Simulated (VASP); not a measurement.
# ScCu (Pm-3m) in VASP: single point with r2SCAN

Aim: the single point of ScCu with r2SCAN.

Everything below comes from runs of VASP 6.6.1. Logs are shortened: lines on timing, memory, paths and dates and some standing lists are left out, and cuts for length are marked.

### 1 The cell of the first run

It takes space group Pm-3m (No. 221, cubic). Conventional cell: a = 3.238 Å, b = 3.238 Å, c = 3.238 Å, α = 90.00°, β = 90.00°, γ = 90.00°. Sc (site symmetry m-3m) has 8 Cu at 2.80 Å and 6 Sc at 3.24 Å within 3.7 Å. Cu (site symmetry m-3m) has 8 Sc at 2.80 Å and 6 Cu at 3.24 Å within 3.7 Å.

### 2 Single point, r2SCAN

Contents of POSCAR:

```
ScCu
1.0
    3.2384703865      0.0000000000      0.0000000000
    0.0000000000      3.2384703865      0.0000000000
    0.0000000000      0.0000000000      3.2384703865
Sc Cu
1 1
Direct
    0.5000000000      0.5000000000      0.5000000000
    0.0000000000      0.0000000000      0.0000000000
```

Contents of INCAR.step1:

```
SYSTEM = ScCu
PREC     = Accurate       ! precision mode
ENCUT    = 520            ! plane-wave cutoff, eV
ISMEAR   = -1             ! smearing method
SIGMA    = 0.05           ! smearing width, eV
LREAL    = .False.        ! projectors in reciprocal space
LASPH    = .True.         ! aspherical terms in the spheres
NELM     = 60             ! most SCF steps
NBANDS   = 18             ! bands
GGA      = PE             ! functional
ALGO     = Normal         ! electronic algorithm
EDIFF    = 1E-4           ! SCF threshold, eV
LWAVE    = .True.         ! write WAVECAR
LCHARG   = .False.        ! write CHGCAR
```

Contents of INCAR.step2:

```
SYSTEM = ScCu
PREC     = Accurate       ! precision mode
ENCUT    = 520            ! plane-wave cutoff, eV
EDIFF    = 1E-6           ! SCF threshold, eV
ISMEAR   = -1             ! smearing method
SIGMA    = 0.05           ! smearing width, eV
LREAL    = .False.        ! projectors in reciprocal space
LASPH    = .True.         ! aspherical terms in the spheres
NELM     = 60             ! most SCF steps
ALGO     = Normal         ! electronic algorithm
ISIF     = 2              ! what is computed and relaxed
LWAVE    = .False.        ! write WAVECAR
LCHARG   = .True.         ! write CHGCAR
METAGGA  = R2SCAN         ! meta-GGA
LMIXTAU  = .True.       
LELF     = .True.         ! ELF
LVHAR    = .True.       
NBANDS   = 18             ! bands
ISTART   = 1
```

Contents of KPOINTS:

```
regular mesh
0
Gamma
  10 10 10
  0 0 0
```

Potentials or basis: VASP PAW PBE potentials, release 64 (Sc_sv, Cu).

Launch:

```sh
> cat potpaw_PBE.64/Sc_sv/POTCAR potpaw_PBE.64/Cu/POTCAR > POTCAR
> cp INCAR.step1 INCAR
> mpirun -np 1 vasp_std > vasp.out
> cp INCAR.step2 INCAR
> mpirun -np 1 vasp_std > vasp.out
```

OUTCAR:

```text
SYSTEM = ScCu
   PREC = Accurate
   ENCUT = 520
   EDIFF = 1E-6
   ISMEAR = -1
   LREAL = .False.
   LASPH = .True.
   NELM = 60
   ISIF = 2
   METAGGA = R2SCAN
   ISTART = 1

 ion  position               nearest neighbor table
   1  0.500  0.500  0.500-   2 2.80   2 2.80   2 2.80   2 2.80   2 2.80   2 2.80   2 2.80   2 2.80

   2  0.000  0.000  0.000-   1 2.80   1 2.80   1 2.80   1 2.80   1 2.80   1 2.80   1 2.80   1 2.80

  LATTYP: Found a simple cubic cell.
 ALAT       =     3.2384703865

  Lattice vectors:

 A1 = (   3.2384703865,   0.0000000000,   0.0000000000)
 A2 = (   0.0000000000,   3.2384703865,   0.0000000000)
 A3 = (   0.0000000000,   0.0000000000,   3.2384703865)

Analysis of symmetry for initial positions (statically):
=====================================================================
 Subroutine PRICEL returns:
 Original cell was already a primitive cell.

 Routine SETGRP: Setting up the symmetry group for a
 simple cubic supercell.

 Subroutine GETGRP returns: Found 48 space group operations
[... 9 lines left out ...]

 Routine SETGRP: Setting up the symmetry group for a
 simple cubic supercell.

 Subroutine GETGRP returns: Found 48 space group operations
[... 11 lines left out ...]
                                     Primitive cell

  volume of cell :      33.9641

  direct lattice vectors                    reciprocal lattice vectors
     3.238470386  0.000000000  0.000000000     0.308787755  0.000000000  0.000000000
     0.000000000  3.238470386  0.000000000     0.000000000  0.308787755  0.000000000
     0.000000000  0.000000000  3.238470386     0.000000000  0.000000000  0.308787755

  length of vectors
     3.238470386  3.238470386  3.238470386     0.308787755  0.308787755  0.308787755

  position of ions in fractional coordinates (direct lattice)
     0.500000000  0.500000000  0.500000000
     0.000000000  0.000000000  0.000000000

  ion indices of the primitive-cell ions
   primitive index   ion index
                 1           1
                 2           2

----------------------------------------------------------------------------------------

 KPOINTS: regular mesh

Automatic generation of k-mesh.
 Grid dimensions read from file:
 generate k-points for:   10   10   10

[... 53 lines left out ...]
 SYSTEM =  ScCu
   PREC   = accura    normal or accurate (medium, high low for compatibility)
   ISTART =      1    job   : 0-new  1-cont  2-samecut
   ICHARG =      0    charge: 1-file 2-atom 10-const
   ISPIN  =      1    spin polarized calculation?
   LNONCOLLINEAR =      F non collinear calculations
   LSORBIT =      F    spin-orbit coupling
   LASPH  =      T    aspherical Exc in radial PAW
   ENCUT  =  520.0 eV  38.22 Ry    6.18 a.u.   6.02  6.02  6.02*2*pi/ulx,y,z
   NELM   =     60;   NELMIN=  2; NELMDL=  0     # of ELM steps
   EDIFF  = 0.1E-05   stopping-criterion for ELM
   LREAL  =      F    real-space projection
   EDIFFG = 0.1E-04   stopping-criterion for IOM
   NSW    =      0    number of steps for IOM
   IBRION =     -1    ionic relax: 0-MD 1-quasi-New 2-CG
   NFREE  =      0    steps in history (QN), initial steepest desc. (CG)
   ISIF   =      2    stress and relaxation
   ISYM   =      2    0-nonsym 1-usesym 2-fastsym
   POTIM  = 0.5000    time-step for ionic-motion
   TEBEG  =    0.0;   TEEND  =   0.0 temperature during run
   PSTRESS=    0.0 pullay stress
   NELECT =      22.0000    total number of electrons
   NUPDOWN=      -1.0000    fix difference up-down
   EMIN   =  10.00;   EMAX   =-10.00  energy-range for DOS
   EFERMI =   0.00;   METHOD = LEGACY
   ISMEAR =    -1;   SIGMA  =   0.05  broadening in eV -4-tet -1-fermi 0-gaus
   EFERMI_NEDOS =   21; number of points for ismear=-14 and -15
   IALGO  =     38    algorithm
   IMIX   =      4    mixing-type and parameters
     AMIX     =   0.40;   BMIX     =  1.00
     AMIX_MAG =   1.60;   BMIX_MAG =  1.00
  volume/ion in A,a.u.               =      16.98       114.60
  Fermi-wavevector in a.u.,A,eV,Ry     =   1.416476  2.676751 27.298776  2.006403
  Thomas-Fermi vector in A             =   2.537806
   LORBIT       =      0    0 simple, 1 ext, 2 COOP (PROOUT), +10 PAW based schemes
   METAGGA = R2SCAN    functional components
   LHFCALC =     F    Hartree Fock is set to
   AEXX    =    0.0000 exact exchange contribution
   IVDW    =     0    specifies the selected vdW correction
   LEPSILON=     F    determine dielectric tensor
   LRPA    =     F    only Hartree local field effects (RPA)
 non-spin polarized calculation
  energy-cutoff  :      520.00
  volume of cell :       33.96
 maximum number of plane-waves:       934
   NGX = 13   NGY = 13   NGZ = 13

 number of electron      21.9999992 magnetization

 Free energy of the ion-electron system (eV)
  ---------------------------------------------------
  ext. energy  EPLUGINS =         0.00000000
  ---------------------------------------------------
  free energy    TOTEN  =       -22.74027318 eV

  energy without entropy =      -22.72754159  energy(sigma->0) =      -22.73390739

 E-fermi :   5.6153     XC(G=0): -12.0712

 val. band max:        5.6087575924   @ k =   0.4000   0.4000   0.1000
 cond. band min:       5.6291608837   @ k =   0.3000   0.3000   0.1000
 fundamental gap:      0.0204032913
 Fermi energy:         5.6153230136

 k-point     1 :       0.0000    0.0000    0.0000
  band No.  band energies     occupation
      1     -46.1822      2.00000
      2     -23.7240      2.00000
      3     -23.7240      2.00000
      4     -23.7240      2.00000
      5      -1.9383      2.00000
      6       1.5619      2.00000
[... 481 lines left out ...]
      5      -0.2036      2.00000
      6       1.8775      2.00000
[... 10 lines left out ...]
     17      14.7021      0.00000
     18      14.8024      0.00000

 [... further k-points ...]

------------------------ aborting loop because EDIFF is reached ----------------------------------------

  FORCE on cell =-STRESS in cart. coord.  units (eV):
  Direction    XX          YY          ZZ          XY          YZ          ZX
  --------------------------------------------------------------------------------------
  -------------------------------------------------------------------------------------
  Total        0.0984065      0.0984065      0.0984065      0.0000000      0.0000000      0.0000000
  in kB        4.6420988      4.6420988      4.6420988      0.0000000      0.0000000      0.0000000
  external PRESSURE =       4.6420988 kB  Pullay stress =       0.0000000 kB

 VOLUME and BASIS-vectors are now :
 -----------------------------------------------------------------------------
  energy-cutoff  :      520.00
  volume of cell :       33.96
      direct lattice vectors                 reciprocal lattice vectors
     3.238470386  0.000000000  0.000000000     0.308787755  0.000000000  0.000000000
     0.000000000  3.238470386  0.000000000     0.000000000  0.308787755  0.000000000
     0.000000000  0.000000000  3.238470386     0.000000000  0.000000000  0.308787755

 POSITION                                       TOTAL-FORCE (eV/Angst)
 -----------------------------------------------------------------------------------
      1.61924      1.61924      1.61924         0.000000      0.000000      0.000000
      0.00000      0.00000      0.00000         0.000000      0.000000      0.000000
 -----------------------------------------------------------------------------------
    total drift:                                0.000000      0.000000     -0.000000

  FREE ENERGIE OF THE ION-ELECTRON SYSTEM (eV)
  ---------------------------------------------------
  free  energy   TOTEN  =       -22.7402731839 eV

  energy  without entropy=      -22.7275415872  energy(sigma->0) =      -22.73390739
```

Wall time 56 s (1 thread of AMD EPYC 9R45 (Zen 5), shared host); peak memory 0.14 GiB.

Results:

```
Free energy            : -22.7403 eV
Pressure               : 0.5 GPa
Band gap on the k mesh : zero (band 11 reaches 6.32 eV, above the bottom of band 12 at 4.05 eV)
```

Levels at points of the mesh, in eV from the Fermi level:
| k point | band 9 | band 10 | band 11 | band 12 | band 13 | band 14 |
| --- | --- | --- | --- | --- | --- | --- |
| (0.00, 0.00, 0.00) | -3.14 | -3.14 | 0.70 | 0.70 | 3.46 | 3.46 |
| (0.50, 0.00, 0.00) | -3.26 | -3.04 | -2.21 | 0.50 | 1.58 | 1.58 |
| (0.50, 0.50, 0.00) | -2.79 | -1.87 | 0.04 | 0.04 | 1.10 | 2.76 |
| (0.50, 0.50, 0.50) | -2.78 | -1.56 | -1.56 | -1.56 | 3.47 | 4.26 |

Caveat: the PAW data sets were made with another functional, which shifts forces and pressure a little.
